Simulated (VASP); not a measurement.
# NaHg2 (P6/mmm) in VASP: further runs, part 2 of 2

VASP 6.6.1.

### Step 4. Relaxation of cell and atoms, PBEsol (volume scaled by 1.04)

run.py

```python
from ase.calculators.vasp import Vasp
from ase.filters import FrechetCellFilter
from ase.optimize import BFGSLineSearch
from ase.spacegroup import crystal

atoms = crystal(
    ['Hg', 'Na'],
    basis=[[0.6666666667, 0.3333333333, 0.5], [0.0, 0.0, 0.0]],
    spacegroup=191,
    setting=1,
    cellpar=[5.09517864, 5.09517864, 3.27291014, 90.0, 90.0, 120.0],
    primitive_cell=True,
)
calc = Vasp(
    directory='calc',
    xc='pbesol',
    pp='PBE',
    setups='recommended',
    prec='Accurate',
    encut=600,
    ediff=1e-06,
    ismear=1,
    sigma=0.2,
    lreal=False,
    lasph=True,
    nelm=80,
    algo='Normal',
    isif=2,
    lwave=False,
    lcharg=False,
    kpts=[6, 6, 8],
    gamma=True,
)
atoms.calc = calc
opt = BFGSLineSearch(FrechetCellFilter(atoms), trajectory='relax.traj')
converged = opt.run(fmax=0.02, steps=40)
print('converged:', converged)

print('energy (eV):', atoms.get_potential_energy())
print('free energy (eV):', atoms.get_potential_energy(force_consistent=True))
print('forces (eV/A):')
print(atoms.get_forces())
print('stress (eV/A^3, Voigt):', atoms.get_stress())
print('Fermi level (eV):', calc.get_fermi_level())
print('cell (A, degrees):', atoms.cell.cellpar())
print('volume (A^3):', atoms.get_volume())
print('scaled positions:')
print(atoms.get_scaled_positions())
```

Potentials or basis: VASP PAW PBE potentials, release 64 (Hg, Na_pv).

Launch:

```bash
python run.py
```

Log:

```text
Step[ FC]     Time          Energy          fmax
BFGSLineSearch:    0[  0] --:--:--       -3.318757       0.2121
BFGSLineSearch:    1[  3] --:--:--       -3.330381       0.0669
BFGSLineSearch:    2[  6] --:--:--       -3.330933       0.0320
BFGSLineSearch:    3[  7] --:--:--       -3.331240       0.0106
converged: True
energy (eV): -3.33248564
free energy (eV): -3.33123965
forces (eV/A):
[[-0.  0. -0.]
 [ 0. -0.  0.]
 [-0.  0. -0.]]
stress (eV/A^3, Voigt): [-0.00045433 -0.00045433  0.00012165 -0.          0.         -0.        ]
Fermi level (eV): 2.4526442
cell (A, degrees): [  5.03884562   5.03884562   3.19577048  90.          90.
 120.        ]
volume (A^3): 70.26973543970342
scaled positions:
[[0.66666667 0.33333333 0.5       ]
 [0.33333333 0.66666667 0.5       ]
 [0.         0.         0.        ]]
```

OUTCAR:

```text
ENCUT = 600.000000
   EDIFF = 1.00e-06
   GGA = PS
   PREC = Accurate
   ISIF = 2
   ISMEAR = 1
   NELM = 80
   LASPH = .TRUE.
   LREAL = .FALSE.

 ion  position               nearest neighbor table
   1  0.667  0.333  0.500-   2 2.91   2 2.91   2 2.91   3 3.32   3 3.32   3 3.32   3 3.32   3 3.32
                             3 3.32
   2  0.333  0.667  0.500-   1 2.91   1 2.91   1 2.91   3 3.32   3 3.32   3 3.32   3 3.32   3 3.32
                             3 3.32
[... 736 lines left out ...]

 VOLUME and BASIS-vectors are now :
 -----------------------------------------------------------------------------
  energy-cutoff  :      600.00
  volume of cell :       70.27
      direct lattice vectors                 reciprocal lattice vectors
     5.038845624  0.000000000  0.000000000     0.198458154  0.114579869  0.000000000
    -2.519422812  4.363768316  0.000000000     0.000000000  0.229159737  0.000000000
     0.000000000  0.000000000  3.195770480     0.000000000  0.000000000  0.312913586

 POSITION                                       TOTAL-FORCE (eV/Angst)
 -----------------------------------------------------------------------------------
      2.51942      1.45459      1.59789        -0.000000      0.000000     -0.000000
     -0.00000      2.90918      1.59789         0.000000     -0.000000      0.000000
      0.00000      0.00000      0.00000        -0.000000      0.000000     -0.000000
 -----------------------------------------------------------------------------------
    total drift:                                0.000000     -0.000000      0.000000

  FREE ENERGIE OF THE ION-ELECTRON SYSTEM (eV)
  ---------------------------------------------------
  free  energy   TOTEN  =        -3.3312396491 eV

  energy  without entropy=       -3.3349776362  energy(sigma->0) =       -3.33248564
```

INCAR:

```text
ENCUT = 600.000000
SIGMA = 0.200000
EDIFF = 1.00e-06
ALGO = Normal
GGA = PS
PREC = Accurate
ISIF = 2
ISMEAR = 1
NELM = 80
LASPH = .TRUE.
LCHARG = .FALSE.
LWAVE = .FALSE.
LREAL = .FALSE.
```

Run time: 2.7 min. Hardware: 1 thread of Intel Xeon 6975P-C (Granite Rapids), shared host; peak memory 0.23 GiB.

Results:

* Free energy: -3.3312 eV
* Relaxed volume: 23.42 Å³/atom
* Relaxed cell: a = 5.039 Å, b = 5.039 Å, c = 3.196 Å, α = 90.00°, β = 90.00°, γ = 120.00°
* Space group after relaxing (to 0.05 Å): P6/mmm (No. 191)
* Energy gained by relaxing: 4.3 meV/atom
* Ionic steps: 4
* Pressure after relaxing: 0.0 GPa
* Band gap on the k mesh: none (metal or under the smearing width)

Stress tensor (GPa, compression positive):
```
 0.07  0.00  0.00
 0.00  0.07  0.00
 0.00  0.00 -0.02
```

Step by step:
| step | energy change (eV) | largest force (eV/Å) | pressure (GPa) | volume (Å³) |
| --- | --- | --- | --- | --- |
| 1 | 0.0000 | 0.0000 | -1.21 | 73.58 |
| 2 | -0.0121 | 0.0000 | -0.05 | 70.60 |
| 3 | -0.0129 | 0.0000 | 0.12 | 70.14 |
| 4 | -0.0130 | 0.0000 | 0.04 | 70.27 |

Final structure:
```xyz
3
Lattice="5.0388 0.0000 0.0000 -2.5194 4.3638 0.0000 0.0000 0.0000 3.1958" Properties=species:S:1:pos:R:3 pbc="T T T"
Hg    2.5194    1.4546    1.5979
Hg    0.0000    2.9092    1.5979
Na    0.0000    0.0000    0.0000
```

Levels at points of the mesh, in eV from the Fermi level:
| k point | band 11 | band 12 | band 13 | band 14 | band 15 | band 16 | band 17 | band 18 | band 19 |
| --- | --- | --- | --- | --- | --- | --- | --- | --- | --- |
| (0.00, 0.00, 0.00) | -6.99 | -6.99 | -6.42 | -6.42 | -0.25 | 1.07 | 1.07 | 3.61 | 3.61 |
| (0.50, 0.00, 0.00) | -6.56 | -6.41 | -6.36 | -5.50 | -5.19 | -0.79 | 0.95 | 7.63 | 8.03 |
| (0.00, 0.00, 0.50) | -6.90 | -6.90 | -5.89 | -3.90 | -2.30 | 2.86 | 3.96 | 4.02 | 4.02 |
| (0.50, 0.00, 0.50) | -6.34 | -6.23 | -6.05 | -2.85 | -2.08 | -0.50 | 1.06 | 1.81 | 3.75 |

Caveat: the PAW data sets were made with another functional, which shifts forces and pressure a little. The run has no spin-orbit coupling, so splittings on Hg are missing.

### Step 5. Single point, HSE06+TS-HI

run.py

```python
from ase.calculators.vasp import Vasp
from ase.dft.bandgap import bandgap
from ase.spacegroup import crystal

atoms = crystal(
    ['Hg', 'Na'],
    basis=[[0.6666666667, 0.3333333333, 0.5], [0.0, 0.0, 0.0]],
    spacegroup=191,
    setting=1,
    cellpar=[5.029, 5.029, 3.2304, 90.0, 90.0, 120.0],
    primitive_cell=True,
)
calc = Vasp(
    directory='calc',
    xc='hse06',
    pp='PBE',
    setups='minimal',
    prec='Accurate',
    encut=500,
    ediff=1e-06,
    ismear=-1,
    sigma=0.02,
    lreal=False,
    lasph=True,
    nelm=60,
    algo='Normal',
    isif=2,
    lwave=False,
    lcharg=False,
    precfock='Normal',
    ivdw=21,
    kpts=[4, 4, 5],
    gamma=True,
    nbands=20,
)
atoms.calc = calc

print('energy (eV):', atoms.get_potential_energy())
print('free energy (eV):', atoms.get_potential_energy(force_consistent=True))
print('forces (eV/A):')
print(atoms.get_forces())
print('stress (eV/A^3, Voigt):', atoms.get_stress())
print('Fermi level (eV):', calc.get_fermi_level())
gap, top, bottom = bandgap(calc)
print('band gap (eV):', gap, 'from (spin, k, band)', top, 'to', bottom)
```

Potentials or basis: VASP PAW PBE potentials, release 64 (Hg, Na).

Launch:

```bash
python run.py
```

Log:

```text
energy (eV): -3.97764689
free energy (eV): -3.97898819
forces (eV/A):
[[ 0. -0.  0.]
 [-0.  0.  0.]
 [-0.  0.  0.]]
stress (eV/A^3, Voigt): [ 0.01528706  0.01528706 -0.0084774  -0.          0.          0.        ]
Fermi level (eV): 2.61658654
band gap (eV): 0.0 from (spin, k, band) (None, None, None) to (None, None, None)
```

OUTCAR:

```text
ENCUT = 500.000000
   HFSCREEN = 0.200000
   EDIFF = 1.00e-06
   GGA = PE
   PREC = Accurate
   PRECFOCK = Normal
   ISIF = 2
   ISMEAR = -1
   NELM = 60
   IVDW = 21
   LASPH = .TRUE.
   LHFCALC = .TRUE.
   LREAL = .FALSE.
  IVDW =  21

 ion  position               nearest neighbor table
   1  0.667  0.333  0.500-   2 2.90   2 2.90   2 2.90   3 3.32   3 3.32   3 3.32   3 3.32   3 3.32
                             3 3.32
   2  0.333  0.667  0.500-   1 2.90   1 2.90   1 2.90   3 3.32   3 3.32   3 3.32   3 3.32   3 3.32
                             3 3.32
   3  0.000  0.000  0.000-   1 3.32   2 3.32   1 3.32   2 3.32   1 3.32   1 3.32   2 3.32   2 3.32
                             1 3.32   1 3.32   2 3.32   2 3.32

  LATTYP: Found a hexagonal cell.
 ALAT       =     5.0290000000
 C/A-ratio  =     0.6423543448

  Lattice vectors:

 A1 = (   5.0290000000,   0.0000000000,   0.0000000000)
 A2 = (  -2.5145000000,   4.3552417556,   0.0000000000)
 A3 = (   0.0000000000,   0.0000000000,   3.2304000000)

Analysis of symmetry for initial positions (statically):
=====================================================================
 Subroutine PRICEL returns:
 Original cell was already a primitive cell.

 Routine SETGRP: Setting up the symmetry group for a
 hexagonal supercell.

 Subroutine GETGRP returns: Found 24 space group operations
 (whereof 24 operations were pure point group operations)
 out of a pool of 24 trial point group operations.

The static configuration has the point symmetry D_6h.

Analysis of symmetry for dynamics (positions and initial velocities):
=====================================================================
 Subroutine PRICEL returns:
 Original cell was already a primitive cell.

 Routine SETGRP: Setting up the symmetry group for a
 hexagonal supercell.

 Subroutine GETGRP returns: Found 24 space group operations
 (whereof 24 operations were pure point group operations)
 out of a pool of 24 trial point group operations.

The dynamic configuration has the point symmetry D_6h.

 Subroutine INISYM returns: Found 24 space group operations
 (whereof 24 operations are pure point group operations),
 and found     1 'primitive' translations

----------------------------------------------------------------------------------------

                                     Primitive cell

  volume of cell :      70.7539

[... 90 lines left out ...]
   EMIN   =  10.00;   EMAX   =-10.00  energy-range for DOS
   EFERMI =   0.00;   METHOD = LEGACY
   ISMEAR =    -1;   SIGMA  =   0.02  broadening in eV -4-tet -1-fermi 0-gaus
   EFERMI_NEDOS =   21; number of points for ismear=-14 and -15
   IALGO  =     38    algorithm
   IMIX   =      1    mixing-type and parameters
     AMIX     =   0.40;   BMIX     =  1.00
     AMIX_MAG =   1.60;   BMIX_MAG =  1.00
  volume/ion in A,a.u.               =      23.58       159.16
  Fermi-wavevector in a.u.,A,eV,Ry     =   1.157368  2.187108 18.225010  1.339500
  Thomas-Fermi vector in A             =   2.293980
   LORBIT       =      0    0 simple, 1 ext, 2 COOP (PROOUT), +10 PAW based schemes
   GGA     = PE    functional components
   LHFCALC =     T    Hartree Fock is set to
   PRECFOCK=normal    Normal, Fast or Accurate (Low or Medium for compatibility)
   ENCUT4O =  -1.0   cutoff for four orbital integrals eV
   NKREDX  =     1    reduce k-point grid by
   NKREDY  =     1    reduce k-point grid by
   NKREDZ  =     1    reduce k-point grid by
   AEXX    =    0.2500 exact exchange contribution
   HFSCREEN=    0.2000 screening length (either q_TF or 0.3 A-1)
   HFSCREENC=   0.2000 screening length for correlation (either q_TF or 0.3 A-1)
   ENCUTFOCK=  -1.0 apply spherical cutoff to Coloumb kernel
   IVDW    =    21    specifies the selected vdW correction
   LEPSILON=     F    determine dielectric tensor
   LRPA    =     F    only Hartree local field effects (RPA)
 non-spin polarized calculation
  energy-cutoff  :      500.00
  volume of cell :       70.75
 maximum number of plane-waves:      1808
 NGX is ok and might be reduce to    40
  NGX = 28; NGY = 28; NGZ = 18

 number of electron      25.0000002 magnetization

 Free energy of the ion-electron system (eV)
  ---------------------------------------------------
  ext. energy  EPLUGINS =         0.00000000
  ---------------------------------------------------
  free energy    TOTEN  =        -2.53815122 eV

  energy without entropy =       -2.53546863  energy(sigma->0) =       -2.53680992

 E-fermi :   2.6166     XC(G=0):  -8.0173

 val. band max:        2.5891666300   @ k =   0.5000   0.0000   0.2000
 cond. band min:       2.7519923626   @ k =   0.0000   0.0000   0.0000
 fundamental gap:      0.1628257325
 Fermi energy:         2.6165865366

 k-point     1 :       0.0000    0.0000    0.0000
  band No.  band energies     occupation
      1      -7.0026      2.00000
      2      -6.6379      2.00000
      3      -6.2768      2.00000
      4      -6.2768      2.00000
      5      -6.2199      2.00000
      6      -5.9621      2.00000
[... 265 lines left out ...]
     19      12.6004      0.00000
     20      13.3555      0.00000

------------------------ aborting loop because EDIFF is reached ----------------------------------------

  Hirshfeld charges:
            ion         q(e)
   ------------------------------
      1     Hg         -0.004
      2     Hg         -0.004
      3     Na          0.007

  Tkatchenko/Scheffler method for vdW energy calculation

  Number of pair interactions contributing to vdW energy:   44346

  Edisp (eV):   -1.44084

  FORCE on cell =-STRESS in cart. coord.  units (eV):
  Direction    XX          YY          ZZ          XY          YZ          ZX
  --------------------------------------------------------------------------------------
  -------------------------------------------------------------------------------------
  Total      -1.08162    -1.08162     0.59981    -0.00000    -0.00000    -0.00000
  in kB     -24.49257   -24.49257    13.58230    -0.00000    -0.00000    -0.00000
  external pressure =      -11.80 kB  Pullay stress =        0.00 kB

 VOLUME and BASIS-vectors are now :
 -----------------------------------------------------------------------------
  energy-cutoff  :      500.00
  volume of cell :       70.75
      direct lattice vectors                 reciprocal lattice vectors
     5.029000000  0.000000000  0.000000000     0.198846689  0.114804190  0.000000000
    -2.514500000  4.355241756  0.000000000     0.000000000  0.229608379  0.000000000
     0.000000000  0.000000000  3.230400000     0.000000000  0.000000000  0.309559188

 POSITION                                       TOTAL-FORCE (eV/Angst)
 -----------------------------------------------------------------------------------
      2.51450      1.45175      1.61520         0.000000     -0.000000      0.000000
     -0.00000      2.90349      1.61520        -0.000000      0.000000      0.000000
      0.00000      0.00000      0.00000        -0.000000      0.000000      0.000000
 -----------------------------------------------------------------------------------
    total drift:                                0.000021      0.000019      0.000221

  FREE ENERGIE OF THE ION-ELECTRON SYSTEM (eV)
  ---------------------------------------------------
  free  energy   TOTEN  =        -3.9789881916 eV

  energy  without entropy=       -3.9763056044  energy(sigma->0) =       -3.97764690
```

INCAR:

```text
ENCUT = 500.000000
HFSCREEN = 0.200000
SIGMA = 0.020000
EDIFF = 1.00e-06
ALGO = Normal
GGA = PE
PREC = Accurate
PRECFOCK = Normal
ISIF = 2
ISMEAR = -1
NBANDS = 20
NELM = 60
IVDW = 21
LASPH = .TRUE.
LCHARG = .FALSE.
LHFCALC = .TRUE.
LWAVE = .FALSE.
LREAL = .FALSE.
```

It took 17 min on 1 thread of Intel Xeon 6975P-C (Granite Rapids), shared host; peak memory 0.31 GiB.

Results:

```yaml
Free_energy: -3.9790 eV
Pressure: -1.2 GPa
Band_gap_on_the_k_mesh: none (metal or under the smearing width)
Hirshfeld_charges: Hg -0.00; Na +0.01 e
Dispersion_energy_per_atom: -0.480 eV
```

Caveat: the k mesh is coarse (spacing up to 0.39 Å⁻¹), so the values aren't converged, least of all with exact exchange; the PAW data sets were made with another functional, which shifts forces and pressure a little; pairwise dispersion overbinds metals, which lowers pressure and volume. Spin-orbit coupling is left out, which matters for the levels of Hg.

### Step 6. Single point, PBEsol

INCAR

```
SYSTEM = NaHg2
PREC = Accurate
ENCUT = 900
EDIFF = 1E-8
ISMEAR = 1
SIGMA = 0.05
LREAL = .FALSE.
LASPH = .TRUE.
NELM = 100
ALGO = Normal
ISIF = 2
LWAVE = .FALSE.
LCHARG = .FALSE.
GGA = PS
NBANDS = 22
ADDGRID = .FALSE.
```

KPOINTS

```
regular mesh
0
G
  9 9 12
  0 0 0
```

POSCAR

```
NaHg2
1.0
    5.0290000000      0.0000000000      0.0000000000
   -2.5145000000      4.3552417556      0.0000000000
    0.0000000000      0.0000000000      3.2304000000
Hg Na
2 1
Direct
    0.6666666667      0.3333333333      0.5000000000
    0.3333333333      0.6666666667      0.5000000000
    0.0000000000      0.0000000000      0.0000000000
```

Potentials or basis: VASP PAW PBE potentials, release 64 (Hg, Na_pv).

Launch:

```bash
cat potpaw_PBE.64/Hg/POTCAR potpaw_PBE.64/Na_pv/POTCAR > POTCAR
mpirun -np 1 vasp_std > vasp.out
```

Wall time 6.3 min (1 thread of Intel Xeon Platinum 8259CL at 2.50GHz (Skylake/Cascade Lake), shared host); peak memory 0.45 GiB.

It converged, with:

* Free energy: -3.3336 eV
* Pressure: 0.0 GPa
* Band gap on the k mesh: none (metal or under the smearing width)

Stress tensor (GPa, compression positive):
```
 0.42  0.00  0.00
 0.00  0.42  0.00
 0.00  0.00 -0.77
```

Levels at points of the mesh, in eV from the Fermi level:
| k point | band 12 | band 13 | band 14 | band 15 | band 16 | band 17 | band 18 | band 19 |
| --- | --- | --- | --- | --- | --- | --- | --- | --- |
| (0.00, 0.00, 0.00) | -6.86 | -6.28 | -6.28 | -0.01 | 1.29 | 1.29 | 3.84 | 3.84 |
| (0.00, 0.00, 0.50) | -6.72 | -5.77 | -3.87 | -2.16 | 2.97 | 4.14 | 4.14 | 4.16 |

Caveat: the PAW data sets were made with another functional, which shifts forces and pressure a little. Spin-orbit coupling is left out, which matters for the levels of Hg.

### Step 7. Overview

```csv
task,level,potentials or basis,cell,k mesh,cutoff (eV),smearing,optimiser,grid for exact exchange (PRECFOCK),screening parameter,mesh quality,gap on the mesh (eV),pressure (GPa)
single point,PBEsol,"VASP PAW PBE potentials, release 64 (Hg, Na_pv)",as given,6 × 6 × 8,520,gaussian 0.1 eV,-,-,-,not flagged,none,-0.2
relaxation of cell and atoms,PBEsol,"VASP PAW PBE potentials, release 64 (Hg, Na_pv)",relaxed from: volume scaled by 1.04,6 × 6 × 8,600,methfessel-paxton 0.2 eV,BFGSLineSearch,-,-,not flagged,none,0.0
single point,HSE06+TS-HI,"VASP PAW PBE potentials, release 64 (Hg, Na)",as given,4 × 4 × 5,500,fermi-dirac 0.02 eV,-,Normal,0.200000 1/A,coarse,none,-1.2
single point,PBEsol,"VASP PAW PBE potentials, release 64 (Hg, Na_pv)",as given,9 × 9 × 12,900,methfessel-paxton 0.05 eV,-,-,-,not flagged,none,0.0
```

Alike in all rows: no spin polarisation.

Caveats: some runs use coarse meshes; the PAW data sets were made with another functional, which shifts forces and pressure a little; pairwise dispersion overbinds metals, which lowers pressure and volume (some runs).

Total energies depend on the potentials used, so only differences within one code and one set of settings carry meaning.
